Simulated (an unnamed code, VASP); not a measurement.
# NiSe (Sederholmite) in two plane-wave programs, part 2 of 2

One calculation is typed for both programs; each brings its own data sets and cutoff. How far apart do they land?

VASP 6.6.1 and the unnamed code.

So far. Step 2 (unnamed code: single point, PBEsol): The run ends at a pressure of -6.46 GPa.

## Step 3: VASP: single point, PBEsol

Level of this step: PBEsol, spin-polarised from an antiferromagnetic start; plane waves and PAW (Se, Ni) (VASP).

The same cell, functional, mesh and smearing now go to VASP, with its own data sets and cutoff.

Lines of VASP's logs that name or quote its potential files are left out.

Contents of INCAR:

```
SYSTEM = NiSe
PREC = Accurate
ENCUT = 400
EDIFF = 1E-05
NELM = 100
ISMEAR = 0
SIGMA = 0.05
LREAL = .FALSE.
ALGO = Normal
GGA = PS
NBANDS = 24
ISPIN = 2
MAGMOM = 0 0 1 -1
LASPH = .TRUE.
LMAXMIX = 4
LORBIT = 11
LWAVE = .FALSE.
LCHARG = .FALSE.
KPAR = 8
```

Contents of POSCAR:

```
NiSe
1.0
    3.6613000000      0.0000000000      0.0000000000
   -1.8306500000      3.1707788109      0.0000000000
    0.0000000000      0.0000000000      5.3562000000
Se Ni
2 2
Direct
    0.6666666667      0.3333333333      0.7500000000
    0.3333333333      0.6666666667      0.2500000000
    0.0000000000      0.0000000000      0.5000000000
    0.0000000000      0.0000000000      0.0000000000
```

Contents of KPOINTS:

```
Automatic mesh
0
Gamma
9 9 4
0 0 0
```

Potentials, in the order of the species: Se and Ni (PBE family, release 64).

Command:

```console
mpirun -np 8 vasp_std
```

Numbers of over 12 decimals in the logs are rounded to 6 here.

The program printed:

```text
[banner, memory and clock lines left out]
running    8 mpi-ranks, on    1 nodes
 distrk:  each k-point on    1 cores,    8 groups
 distr:  one band on    1 cores,    1 groups

 POSCAR found type information on POSCAR SeNi
 POSCAR found :  2 types and       4 ions
|                                                                             |
|           W    W    AA    RRRRR   N    N  II  N    N   GGGG   !!!           |
|           W    W   A  A   R    R  NN   N  II  NN   N  G    G  !!!           |
|           W    W  A    A  R    R  N N  N  II  N N  N  G       !!!           |
|           W WW W  AAAAAA  RRRRR   N  N N  II  N  N N  G  GGG   !            |
|           WW  WW  A    A  R   R   N   NN  II  N   NN  G    G                |
|           W    W  A    A  R    R  N    N  II  N    N   GGGG   !!!           |
|                                                                             |
|     For optimal performance we recommend to set                             |
|       NCORE = 2 up to number-of-cores-per-socket                            |
|     NCORE specifies how many cores store one orbital (NPAR=cpu/NCORE).      |
|     This setting can greatly improve the performance of VASP for DFT.       |
|     The default, NCORE=1 might be grossly inefficient on modern             |
|     multi-core architectures or massively parallel machines. Do your        |
|     Unfortunately you need to use the default for GW and RPA                |
|     calculations (for HF NCORE is supported but not extensively tested      |
|     yet).                                                                   |
|                                                                             |

|                                                                             |
|               ----> ADVICE to this user running VASP <----                  |
|                                                                             |
|     You enforced a specific xc type in the INCAR file but a different       |
|     [... a line on the potential file left out ...]
|     I HOPE YOU KNOW WHAT YOU ARE DOING!                                     |
|                                                                             |

 LDA part: xc-table for (Slater+PW92), standard interpolation
 POSCAR, INCAR and KPOINTS ok, starting setup
 FFT: planning ... GRIDC
 FFT: planning ... GRID_SOFT
 FFT: planning ... GRID
 WAVECAR not read
 entering main loop
       N       E                     dE             d eps       ncg     rms          rms(c)
DAV:   1     0.180090630344E+03    0.18009E+03   -0.11850E+04  3464   0.121E+03
DAV:   2    -0.913871998701E+01   -0.18923E+03   -0.17701E+03  3592   0.275E+02
DAV:   3    -0.224167127120E+02   -0.13278E+02   -0.12690E+02  4488   0.832E+01
DAV:   4    -0.227020568443E+02   -0.28534E+00   -0.28507E+00  3712   0.126E+01
DAV:   5    -0.227091884634E+02   -0.71316E-02   -0.71309E-02  4896   0.195E+00    0.151E+01
DAV:   6    -0.251267739907E+02   -0.24176E+01   -0.26789E+01  3888   0.918E+01    0.207E+01
DAV:   7    -0.210214327026E+02    0.41053E+01   -0.92414E+00  4032   0.702E+01    0.424E+00
DAV:   8    -0.211059418615E+02   -0.84509E-01   -0.11172E+00  4512   0.958E+00    0.222E+00
DAV:   9    -0.210921348121E+02    0.13807E-01   -0.73085E-02  4976   0.415E+00    0.647E-01
DAV:  10    -0.210922236137E+02   -0.88802E-04   -0.88002E-03  5120   0.125E+00    0.255E-01
DAV:  11    -0.210923445825E+02   -0.12097E-03   -0.22732E-03  5248   0.582E-01    0.831E-02
DAV:  12    -0.210924083507E+02   -0.63768E-04   -0.24770E-04  5408   0.325E-01    0.384E-02
DAV:  13    -0.210924310091E+02   -0.22658E-04   -0.55282E-05  3616   0.692E-02    0.220E-02
DAV:  14    -0.210924263382E+02    0.46709E-05   -0.42769E-06  2000   0.307E-02
   1 F= -.21092426E+02 E0= -.21090398E+02  d E =-.405596E-02  mag=     0.0000
```

OUTCAR, selected parts (step 3):

```text
ion  position               nearest neighbor table
   1  0.667  0.333  0.750-   3 2.50   4 2.50   3 2.50   4 2.50   3 2.50   4 2.50
   2  0.333  0.667  0.250-   3 2.50   4 2.50   3 2.50   4 2.50   3 2.50   4 2.50
   3  0.000  0.000  0.500-   1 2.50   2 2.50   1 2.50   2 2.50   1 2.50   2 2.50   4 2.68   4 2.68

  LATTYP: Found a hexagonal cell.
 ALAT       =     3.6613000000
 C/A-ratio  =     1.4629230055

 Subroutine GETGRP returns: Found 24 space group operations
 (whereof 12 operations were pure point group operations)

The static configuration has the point symmetry D_3d.
 The point group associated with its full space group is D_6h.

 Found     36 irreducible k-points:

   k-points           NKPTS =     36   k-points in BZ     NKDIM =     36   number of bands    NBANDS=     24

   dimension x,y,z NGX =    24 NGY =   24 NGZ =   36
   dimension x,y,z NGXF=    48 NGYF=   48 NGZF=   72

   ENCUT  =  400.0 eV  29.40 Ry    5.42 a.u.   5.97  5.97  8.73*2*pi/ulx,y,z

   NELECT =      32.0000    total number of electrons

 k-points in reciprocal lattice and weights: Automatic mesh
   0.00000000  0.00000000  0.00000000       0.003
   0.11111111  0.00000000  0.00000000       0.019
   0.22222222  0.00000000  0.00000000       0.019
   0.33333333  0.00000000  0.00000000       0.019
   0.44444444  0.00000000  0.00000000       0.019
   0.11111111  0.11111111  0.00000000       0.019
   0.22222222  0.11111111  0.00000000       0.037
   0.33333333  0.11111111  0.00000000       0.037
   0.44444444  0.11111111  0.00000000       0.019
[...]
0.33333333  0.22222222  0.50000000       0.037
   0.33333333  0.33333333  0.50000000       0.006

 average (electrostatic) potential at core
       1 -51.9336       2 -51.9336       3 -83.9607       4 -83.9607

 E-fermi :   7.1525

 spin component 1
 k-point     1 :       0.0000    0.0000    0.0000
  band No.  band energies     occupation
    ...
     12       5.8582      1.00000
     13       5.8914      1.00000
     14       5.8914      1.00000
     15       6.8983      1.00000
     16       7.1503      0.52534
     17       8.6659      0.00000
     18       8.6659      0.00000
     19      10.0838      0.00000
     20      10.4047      0.00000
     21      13.5163      0.00000
    ...

 k-point     2 :       0.1111    0.0000    0.0000
  band No.  band energies     occupation
    ...
     11       5.6041      1.00000
     12       5.8256      1.00000
     13       5.8570      1.00000
     14       5.9713      1.00000
     15       6.8645      1.00000
     16       7.4387      0.00000
     17       7.9826      0.00000
     18       8.6107      0.00000
     19      10.9742      0.00000
     20      11.3436      0.00000
    ...

 k-point     3 :       0.2222    0.0000    0.0000
  band No.  band energies     occupation
    ...
     12       5.7768      1.00000
     13       5.8562      1.00000
     14       5.9109      1.00000
     15       6.7313      1.00000
     16       7.1073      0.89967
     17       7.8403      0.00000
     18       8.6296      0.00000
     19      11.5036      0.00000
     20      12.4738      0.00000
     21      13.1621      0.00000
    ...

 k-point     4 :       0.3333    0.0000    0.0000
  band No.  band energies     occupation
    ...
     12       5.6797      1.00000
     13       5.7270      1.00000
     14       5.8631      1.00000
     15       6.4029      1.00000
     16       6.4933      1.00000
     17       7.8867      0.00000
     18       8.7736      0.00000
     19      11.2920      0.00000
     20      12.1887      0.00000
     21      12.2251      0.00000
    ...

 k-point     5 :       0.4444    0.0000    0.0000
  band No.  band energies     occupation
    ...
     12       5.4998      1.00000
     13       5.6663      1.00000
     14       5.8770      1.00000
     15       5.9931      1.00000
     16       6.2617      1.00000
     17       7.7668      0.00000
     18       8.8881      0.00000
     19      11.2651      0.00000
     20      11.5801      0.00000
     21      12.0437      0.00000
    ...

 k-point     6 :       0.1111    0.1111    0.0000
  band No.  band energies     occupation
    ...
     11       5.5222      1.00000
     12       5.7926      1.00000
     13       5.8529      1.00000
     14       5.9910      1.00000
     15       6.7922      1.00000
     16       7.6878      0.00000
     17       7.7494      0.00000
     18       8.1011      0.00000
     19      12.0552      0.00000
     20      12.4053      0.00000
    ...

  Total       -2.0502424     -2.0502424     -3.4497605     -0.0000000     -0.0000000      0.0000000
  in kB      -52.8272180    -52.8272180    -88.8876611     -0.0000000     -0.0000000      0.0000000
  external PRESSURE =     -64.8473657 kB  Pullay stress =       0.0000000 kB

  energy-cutoff  :      400.00
  volume of cell :       62.18
      direct lattice vectors                 reciprocal lattice vectors
     3.661300000  0.000000000  0.000000000     0.273127031  0.157689965  0.000000000
    -1.830650000  3.170778811  0.000000000     0.000000000  0.315379930  0.000000000
     0.000000000  0.000000000  5.356200000     0.000000000  0.000000000  0.186699526

 POSITION                                       TOTAL-FORCE (eV/Angst)
 -----------------------------------------------------------------------------------
      1.83065      1.05693      4.01715        -0.000000      0.000000      0.000000
     -0.00000      2.11385      1.33905         0.000000     -0.000000      0.000000
      0.00000      0.00000      2.67810        -0.000000      0.000000      0.000000
      0.00000      0.00000      0.00000        -0.000000      0.000000      0.000000
 -----------------------------------------------------------------------------------
    total drift:                                0.000000     -0.000000      0.000000

  FREE ENERGIE OF THE ION-ELECTRON SYSTEM (eV)
  ---------------------------------------------------
  free  energy   TOTEN  =       -21.0924263382 eV

  energy  without entropy=      -21.0883703788  energy(sigma->0) =      -21.09039836

 total charge
# of ion       s       p       d       tot
------------------------------------------
    1        1.478   2.231   0.077   3.786
    2        1.478   2.231   0.077   3.786
    3        0.387   0.414   8.427   9.228
    4        0.387   0.414   8.427   9.228
--------------------------------------------------
tot          3.729   5.290  17.009  26.028

 magnetization (x)
# of ion       s       p       d       tot
------------------------------------------
    1        0.000   0.000   0.000   0.000
    2        0.000   0.000   0.000   0.000
    3       -0.000  -0.000   0.001   0.001
    4        0.000   0.000  -0.001  -0.001
--------------------------------------------------
tot          0.000   0.000   0.000   0.000

[... 1 further part left out ...]
```

The moments of the start collapse, so the state is non-magnetic; other starts or orders were not tried. The k-mesh is coarse for a metal.

## Step 4: Side by side

Known differences besides the PAW data sets themselves: the data sets hold 68 valence electrons in the unnamed code (default PAW (the set named soft_2) files) and 32 in VASP; the cutoff is 420 eV in the unnamed code and 400 eV in VASP; the unnamed code makes its cores anew for this functional, VASP keeps those of its PBE data sets. Total energies have different zeros and are not compared.

Both answers:

```
      quantity  unnamed  VASP  difference
pressure (GPa)   -6.46  -6.48       +0.02
```

The unnamed code's pressure holds a Pulay correction of 0.03 GPa; VASP's holds none.

## Step 5: Results

```
difference in pressure (single point, PBEsol) : 0.023 GPa
```

The difference in pressure is 0.023 GPa (single point, PBEsol), within the 1 GPa picked in this series as the mark of a large difference. Differences of this kind measure data sets and numerical settings, not the functional's error against experiment.

[Lines on the potential files, build, host, timing and source positions are cut from VASP's logs without a mark.]

[Logs are printed without paths, hosts, clocks, repeated set-up lines and the standing remarks that a program may print on its own settings, such as how far it seeks lower states.]

[Hosts, paths, dates, database ids (printed as entryN), source tags and the programs' standing remarks are cut or masked in the printed files.]
